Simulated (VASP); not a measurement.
# HW18S36 (a cell with a defect) in VASP: single point with PBE

Aim: the single point of HW18S36 (a cell with a defect) with PBE.

Everything below comes from runs of VASP 6.6.1. Logs are shortened: lines on timing, memory, paths and dates and some standing lists are left out, and cuts for length are marked.

## 1. The cell of the first run

The cell holds a defect, 55 atoms: a = 9.381 Å, b = 9.381 Å, c = 12.165 Å, α = 90.00°, β = 90.00°, γ = 120.00°.

## 2. Single point, PBE

File INCAR:

```
PREC     = Accurate       # precision mode
ENCUT    = 400            # plane-wave cutoff, eV
EDIFF    = 1E-6           # SCF threshold, eV
ISMEAR   = 0              # smearing method
SIGMA    = 0.01           # smearing width, eV
LREAL    = Auto         
LASPH    = True           # aspherical terms in the spheres
NELM     = 120            # most SCF steps
ALGO     = Normal         # electronic algorithm
ISIF     = 2              # what is computed and relaxed
LWAVE    = False          # write WAVECAR
LCHARG   = False          # write CHGCAR
GGA      = PE             # functional
NBANDS   = 268            # bands
NELECT   = 468.0        
GGA_COMPAT= False
```

File KPOINTS:

```
Automatic mesh
0
Gamma
  1 1 1
  0.25 0.25 0.25
```

File POSCAR:

```
HW18S36
1.0
    9.3812494643     -0.0000000850      0.0000000000
   -4.6906246585      8.1244003979      0.0000000000
    0.0000000000      0.0000000000     12.1647637133
W S H
18 36 1
Direct
    0.1119550147      0.2214617037      0.2515988302
    0.2218083125      0.1119589803      0.7521615324
    0.1119478695      0.5551773576      0.2515894588
    0.2217304908      0.4453479083      0.7504155773
    0.1119397645      0.8883094281      0.2514632415
    0.2219178695      0.7791386678      0.7524629967
    0.4452475464      0.2215165891      0.2514106715
    0.5548283225      0.1118852142      0.7521028929
    0.4455814453      0.5551342727      0.2515847292
    0.5549886116      0.4434543191      0.7515691208
    0.4452732314      0.8883856223      0.2513948970
    0.5544476264      0.7803999781      0.7513390069
    0.7787274988      0.2217068966      0.2514790186
    0.8871431944      0.1122030028      0.7521441860
    0.7787942360      0.5550743870      0.2514342458
    0.8875280141      0.4445515202      0.7524530400
    0.7787814838      0.8883788350      0.2514144908
    0.8874672135      0.7784729463      0.7523121829
    0.1067285338      0.2154332290      0.6200626222
    0.2225368396      0.1110691096      0.1208232176
    0.1110117837      0.2239301262      0.8820623859
    0.2225578819      0.1108058721      0.3820784022
    0.1080854843      0.5584019505      0.6213942299
    0.2227457870      0.4444732679      0.1211591128
    0.1115470997      0.5548678323      0.8823248482
    0.2224763986      0.4443325225      0.3820213473
    0.1104584693      0.8888983972      0.6217355171
    0.2224978554      0.7776637303      0.1208413632
    0.1103156932      0.8893260489      0.8829384905
    0.2225957005      0.7779188579      0.3820642728
    0.4439405679      0.2211335121      0.6208951915
    0.5560183418      0.1111299934      0.1208392201
    0.4440499444      0.2225648143      0.8831286434
    0.5559083076      0.1110048914      0.3820373932
    0.4647527408      0.5660943631      0.6143338775
    0.5559434133      0.4444625120      0.1208983776
    0.4442399813      0.5559615828      0.8808824734
    0.5561567819      0.4440918244      0.3819109523
    0.4436155622      0.8906067740      0.6208152436
    0.5559681625      0.7776953048      0.1208703110
    0.4441900310      0.8891090704      0.8832638966
    0.5561588257      0.7782314294      0.3819272695
    0.7770836142      0.2228235993      0.6211215122
    0.8894684962      0.1111714341      0.1208878041
    0.7773126703      0.2224862519      0.8835669633
    0.8890876830      0.1109408485      0.3820996343
    0.7791300145      0.5559148032      0.6214257016
    0.8894200650      0.4444864414      0.1208750255
    0.7767774541      0.5555685940      0.8830561074
    0.8891529797      0.4443692156      0.3820916791
    0.7786366861      0.8905843267      0.6207326176
    0.8893047908      0.7777595063      0.1207798393
    0.7766414221      0.8894323190      0.8828674441
    0.8892522087      0.7777283839      0.3820778070
    0.2834510142      0.4619638526      0.5973392481
```

Potentials or basis: VASP PAW PBE potentials, release 64 (W_sv, S, H).

Run with:

```sh
$ cat potpaw_PBE.64/W_sv/POTCAR potpaw_PBE.64/S/POTCAR potpaw_PBE.64/H/POTCAR > POTCAR
$ mpirun -np 1 vasp_std > vasp.out
```

OUTCAR:

```text
PREC = Accurate
   ENCUT = 400
   EDIFF = 1E-6
   ISMEAR = 0
   LREAL = Auto
   LASPH = True
   NELM = 120
   ISIF = 2
   GGA = PE
   NELECT = 468.0

 ion  position               nearest neighbor table
   1  0.112  0.221  0.252-  22 2.40  20 2.40  44 2.41  26 2.41  46 2.41  24 2.41  17 3.13   5 3.13
                             7 3.13  13 3.13   9 3.13   3 3.13
   2  0.222  0.112  0.752-  19 2.40  21 2.40  33 2.41  27 2.41  29 2.41  31 2.41  10 3.12   6 3.12
                             8 3.12   4 3.13  18 3.13  14 3.14
   3  0.112  0.555  0.252-  26 2.40  24 2.40  30 2.41  50 2.41  48 2.41  28 2.41  15 3.12   5 3.13
                            11 3.13  13 3.13   9 3.13   1 3.13
   4  0.222  0.445  0.750-  55 1.93  25 2.40  37 2.41  21 2.41  23 2.42  19 2.45  35 2.58   2 3.13
                             6 3.13  16 3.13  14 3.13  12 3.13  10 3.14
   5  0.112  0.888  0.251-  30 2.40  28 2.40  22 2.41  54 2.41  52 2.41  20 2.41   3 3.13   1 3.13
                            15 3.13  17 3.13   7 3.13  11 3.13
   6  0.222  0.779  0.752-  27 2.40  23 2.40  29 2.40  41 2.41  39 2.41  25 2.41  12 3.11   8 3.12
                             2 3.12   4 3.13  18 3.13  16 3.14
   7  0.445  0.222  0.251-  32 2.40  34 2.40  38 2.41  20 2.41  22 2.41  36 2.41  11 3.13   5 3.13
                             1 3.13  13 3.13   9 3.13  15 3.13
   8  0.555  0.112  0.752-  31 2.40  33 2.40  39 2.40  43 2.41  41 2.41  45 2.41  12 3.11  10 3.11
                            14 3.12  16 3.12   6 3.12   2 3.12
   9  0.446  0.555  0.252-  36 2.40  38 2.40  24 2.41  40 2.41  42 2.41  26 2.41  17 3.13  15 3.13
                            11 3.13   7 3.13   1 3.13   3 3.13
  10  0.555  0.443  0.752-  37 2.40  33 2.40  31 2.41  35 2.41  49 2.41  47 2.41   8 3.11  16 3.11
                             2 3.12  18 3.13   4 3.14  12 3.16
  11  0.445  0.888  0.251-  42 2.40  40 2.40  34 2.41  32 2.41  28 2.41  30 2.41   7 3.13   3 3.13
                             5 3.13  13 3.13   9 3.13  17 3.13
  12  0.554  0.780  0.751-  41 2.40  39 2.40  37 2.41  53 2.41  35 2.42  51 2.42   8 3.11   6 3.11
                            14 3.12   4 3.13  18 3.13  10 3.16
  13  0.779  0.222  0.251-  46 2.40  44 2.40  50 2.41  32 2.41  34 2.41  48 2.41  15 3.13   3 3.13
[... 12 lines left out ...]
  20  0.223  0.111  0.121-   1 2.40   7 2.41   5 2.41
  21  0.111  0.224  0.882-   2 2.40   4 2.41  14 2.41
  22  0.223  0.111  0.382-   1 2.40   5 2.41   7 2.41
  23  0.108  0.558  0.621-  16 2.40   6 2.40   4 2.42
  24  0.223  0.444  0.121-   3 2.40   9 2.41   1 2.41
[... 8 lines left out ...]
  33  0.444  0.223  0.883-   8 2.40  10 2.40   2 2.41
  34  0.556  0.111  0.382-   7 2.40  11 2.41  13 2.41
  35  0.465  0.566  0.614-  55 1.49  10 2.41  12 2.42   4 2.58
  36  0.556  0.444  0.121-   9 2.40  15 2.41   7 2.41
  37  0.444  0.556  0.881-  10 2.40   4 2.41  12 2.41
  38  0.556  0.444  0.382-   9 2.40   7 2.41  15 2.41
  39  0.444  0.891  0.621-  12 2.40   8 2.40   6 2.41
  40  0.556  0.778  0.121-  11 2.40   9 2.41  17 2.41
  41  0.444  0.889  0.883-  12 2.40   6 2.41   8 2.41
[... 11 lines left out ...]
  53  0.777  0.889  0.883-  18 2.40  14 2.41  12 2.41
  54  0.889  0.778  0.382-  17 2.40   5 2.41  15 2.41
  55  0.283  0.462  0.597-  35 1.49   4 1.93

  LATTYP: Found a hexagonal cell.
 ALAT       =     9.3812494643
 C/A-ratio  =     1.2967103966

  Lattice vectors:

 A1 = (   9.3812494643,  -0.0000000850,   0.0000000000)
 A2 = (  -4.6906246585,   8.1244003979,   0.0000000000)
 A3 = (   0.0000000000,   0.0000000000,  12.1647637133)

Analysis of symmetry for initial positions (statically):
=====================================================================
 Subroutine PRICEL returns:
 Original cell was already a primitive cell.

 Routine SETGRP: Setting up the symmetry group for a
 hexagonal supercell.

 Subroutine GETGRP returns: Found  1 space group operations
 (whereof  1 operations were pure point group operations)
 out of a pool of 24 trial point group operations.

The static configuration has the point symmetry C_1 .

Analysis of symmetry for dynamics (positions and initial velocities):
=====================================================================
 Subroutine PRICEL returns:
 Original cell was already a primitive cell.

 Routine SETGRP: Setting up the symmetry group for a
 hexagonal supercell.

 Subroutine GETGRP returns: Found  1 space group operations
 (whereof  1 operations were pure point group operations)
[... 152 lines left out ...]
  Length of vectors
     0.123086007  0.123086007  0.082204638

  Shift w.r.t. Gamma in fractional coordinates (k-lattice)
     0.250000000  0.250000000  0.250000000

 Subroutine IBZKPT returns following result:
 ===========================================

 Found      6 irreducible k-points:

 Following reciprocal coordinates:
            Coordinates               Weight
  0.250000  0.250000  0.250000      2.000000
 -0.250000  0.500000  0.250000      2.000000
  0.500000  0.250000  0.250000      2.000000
 -0.250000 -0.250000  0.250000      2.000000
  0.250000  0.500000  0.250000      2.000000
  0.500000 -0.250000  0.250000      2.000000
   k-points           NKPTS =      6   k-points in BZ     NKDIM =      6   number of bands    NBANDS=    268
   number of dos      NEDOS =    301   number of ions     NIONS =     55
   total plane-waves  NPLWV = 327680
   dimension x,y,z NGX =    64 NGY =   64 NGZ =   80
   dimension x,y,z NGXF=   128 NGYF=  128 NGZF=  160
   ions per type =              18  36   1
   NGX,Y,Z   is equivalent  to a cutoff of  11.34, 11.34, 10.93 a.u.
   NGXF,Y,Z  is equivalent  to a cutoff of  22.68, 22.68, 21.87 a.u.
 SYSTEM =  unknown system
   PREC   = accura    normal or accurate (medium, high low for compatibility)
   ISTART =      0    job   : 0-new  1-cont  2-samecut
   ICHARG =      2    charge: 1-file 2-atom 10-const
   ISPIN  =      1    spin polarized calculation?
   LNONCOLLINEAR =      F non collinear calculations
   LSORBIT =      F    spin-orbit coupling
   LASPH  =      T    aspherical Exc in radial PAW
   ENCUT  =  400.0 eV  29.40 Ry    5.42 a.u.  15.30 15.30 19.84*2*pi/ulx,y,z
   NELM   =    120;   NELMIN=  2; NELMDL= -5     # of ELM steps
   EDIFF  = 0.1E-05   stopping-criterion for ELM
   LREAL  =      T    real-space projection
   EDIFFG = 0.1E-04   stopping-criterion for IOM
   NSW    =      0    number of steps for IOM
   IBRION =     -1    ionic relax: 0-MD 1-quasi-New 2-CG
   NFREE  =      0    steps in history (QN), initial steepest desc. (CG)
   ISIF   =      2    stress and relaxation
   ISYM   =      2    0-nonsym 1-usesym 2-fastsym
   POTIM  = 0.5000    time-step for ionic-motion
   TEBEG  =    0.0;   TEEND  =   0.0 temperature during run
   PSTRESS=    0.0 pullay stress
   NELECT =     468.0000    total number of electrons
   NUPDOWN=      -1.0000    fix difference up-down
   EMIN   =  10.00;   EMAX   =-10.00  energy-range for DOS
   EFERMI =   0.00;   METHOD = LEGACY
   ISMEAR =     0;   SIGMA  =   0.01  broadening in eV -4-tet -1-fermi 0-gaus
   EFERMI_NEDOS =   21; number of points for ismear=-14 and -15
   IALGO  =     38    algorithm
   IMIX   =      4    mixing-type and parameters
     AMIX     =   0.40;   BMIX     =  1.00
     AMIX_MAG =   1.60;   BMIX_MAG =  1.00
  volume/ion in A,a.u.               =      16.86       113.76
  Fermi-wavevector in a.u.,A,eV,Ry     =   1.303482  2.463223 23.117171  1.699064
  Thomas-Fermi vector in A             =   2.434481
   LORBIT       =      0    0 simple, 1 ext, 2 COOP (PROOUT), +10 PAW based schemes
   GGA     = PE    functional components
   LHFCALC =     F    Hartree Fock is set to
   AEXX    =    0.0000 exact exchange contribution
   IVDW    =     0    specifies the selected vdW correction
   LEPSILON=     F    determine dielectric tensor
   LRPA    =     F    only Hartree local field effects (RPA)
 non-spin polarized calculation
 Gauss-broadening in eV      SIGMA  =   0.01
  energy-cutoff  :      400.00
  volume of cell :      927.16
 maximum number of plane-waves:     16845
 NGX is ok and might be reduce to    64
   NGX = 31   NGY = 31   NGZ = 39

 number of electron     468.0000003 magnetization

 Free energy of the ion-electron system (eV)
  ---------------------------------------------------
  ext. energy  EPLUGINS =         0.00000000
  ---------------------------------------------------
  free energy    TOTEN  =      -434.35620881 eV

  energy without entropy =     -434.35620881  energy(sigma->0) =     -434.35620881

 E-fermi :   7.4050     XC(G=0): -11.1713

 val. band max:        7.2435367481   @ k =  -0.2500  -0.2500   0.2500
 cond. band min:       8.8775693966   @ k =   0.5000  -0.2500   0.2500
 fundamental gap:      1.6340326485
 Fermi energy:         7.4050346851

 k-point     1 :       0.2500    0.2500    0.2500
  band No.  band energies     occupation
      1     -67.1616      2.00000
      2     -66.9584      2.00000
      3     -66.9346      2.00000
      4     -66.8986      2.00000
      5     -66.8878      2.00000
      6     -66.8835      2.00000
[... 1483 lines left out ...]
    245       9.7666      0.00000
    246       9.7940      0.00000
 [bands above 246 left out]

------------------------ aborting loop because EDIFF is reached ----------------------------------------

  FORCE on cell =-STRESS in cart. coord.  units (eV):
  Direction    XX          YY          ZZ          XY          YZ          ZX
  --------------------------------------------------------------------------------------
  -------------------------------------------------------------------------------------
  Total       25.0844319     24.0398156     10.0106603     -1.3224378      0.0482681      0.1064402
  in kB       43.3470127     41.5418693     17.2988658     -2.2852312      0.0834094      0.1839335
  external PRESSURE =      34.0625826 kB  Pullay stress =       0.0000000 kB

 VOLUME and BASIS-vectors are now :
 -----------------------------------------------------------------------------
  energy-cutoff  :      400.00
  volume of cell :      927.16
      direct lattice vectors                 reciprocal lattice vectors
     9.381249464 -0.000000085  0.000000000     0.106595610  0.061543003  0.000000000
    -4.690624658  8.124400398  0.000000000     0.000000001  0.123086007  0.000000000
     0.000000000  0.000000000 12.164763713     0.000000000  0.000000000  0.082204638

 POSITION                                       TOTAL-FORCE (eV/Angst)
 -----------------------------------------------------------------------------------
      0.01148      1.79924      3.06064        -0.148893      0.083271     -0.000151
      1.55568      0.90960      9.14987         0.127455     -0.106703     -0.011470
     -1.55392      4.51048      3.06053        -0.151163      0.085558     -0.006723
     -0.00885      3.61818      9.12863         0.146973     -0.088520      0.011022
     -3.11659      7.21698      3.05899        -0.151098      0.086325     -0.002551
     -1.57278      6.33003      9.15353         0.131998     -0.069358     -0.009053
[... 47 lines left out ...]
      4.69426      6.31858      4.64789         0.077469     -0.041782     -0.001432
      0.49223      3.75318      7.26649         0.025637      0.082582     -0.006567
 -----------------------------------------------------------------------------------
    total drift:                               -0.004409     -0.000083     -0.025566

  FREE ENERGIE OF THE ION-ELECTRON SYSTEM (eV)
  ---------------------------------------------------
  free  energy   TOTEN  =      -434.3562088069 eV

  energy  without entropy=     -434.3562088069  energy(sigma->0) =     -434.35620881
```

Run time: 33 min. Hardware: 1 thread of Intel Xeon Platinum 8375C at 2.90GHz (Ice Lake), shared host; peak memory 1.1 GiB.

What came out:

```
Free energy   : -434.3562 eV
Largest force : 0.190 eV/Å
```

Forces in eV/Å, atoms in the order of the input:
```
W   -0.149  0.083  0.000
W    0.127 -0.107 -0.011
W   -0.151  0.086 -0.007
W    0.147 -0.089  0.011
W   -0.151  0.086 -0.003
W    0.132 -0.069 -0.009
W   -0.148  0.090 -0.004
W    0.119 -0.060  0.006
W   -0.148  0.085 -0.002
W    0.154 -0.054 -0.016
W   -0.154  0.086 -0.004
W    0.125 -0.070  0.016
W   -0.156  0.086 -0.001
W    0.164 -0.092 -0.031
W   -0.151  0.086 -0.005
W    0.132 -0.082  0.014
W   -0.151  0.089  0.004
W    0.156 -0.074 -0.003
S   -0.052  0.067  0.053
S    0.070 -0.045  0.004
S   -0.053  0.045 -0.010
S    0.079 -0.039  0.000
S   -0.078  0.047 -0.020
S    0.070 -0.045  0.002
S   -0.070  0.038 -0.005
S    0.074 -0.040  0.004
S   -0.076  0.038 -0.007
S    0.072 -0.041 -0.002
S   -0.056  0.032  0.009
S    0.074 -0.040  0.003
S   -0.070  0.038 -0.009
S    0.072 -0.046  0.001
S   -0.063  0.041  0.003
S    0.073 -0.038 -0.001
S   -0.113 -0.076  0.000
S    0.072 -0.045  0.000
S   -0.067  0.037  0.001
S    0.074 -0.041  0.001
S   -0.071  0.030 -0.004
S    0.070 -0.044  0.002
S   -0.064  0.047 -0.002
S    0.072 -0.041 -0.003
S   -0.068  0.025  0.004
S    0.069 -0.045  0.002
S   -0.070  0.044 -0.004
S    0.076 -0.039 -0.005
S   -0.070  0.037 -0.022
S    0.072 -0.042  0.001
S   -0.049  0.039  0.004
S    0.075 -0.040  0.002
S   -0.073  0.039  0.063
S    0.072 -0.044  0.002
S   -0.076  0.022 -0.013
S    0.077 -0.042 -0.001
H    0.026  0.083 -0.007
```

Levels at points of the mesh, in eV from the Fermi level:
| k point | band 230 | band 231 | band 232 | band 233 | band 234 | band 235 | band 236 | band 237 | band 238 | band 239 |
| --- | --- | --- | --- | --- | --- | --- | --- | --- | --- | --- |
| (0.25, 0.25, 0.25) | -0.63 | -0.56 | -0.54 | -0.38 | -0.16 | 1.49 | 1.60 | 1.64 | 1.75 | 1.90 |

Caveat: the k points lie up to 0.77 Å⁻¹ apart; the cell carries a net charge on a neutralising background, which shifts energy and pressure; the cell is charged against a uniform background, so pressure and absolute levels hang on convention; spin-orbit coupling is left out, which moves the levels of the heavy elements.
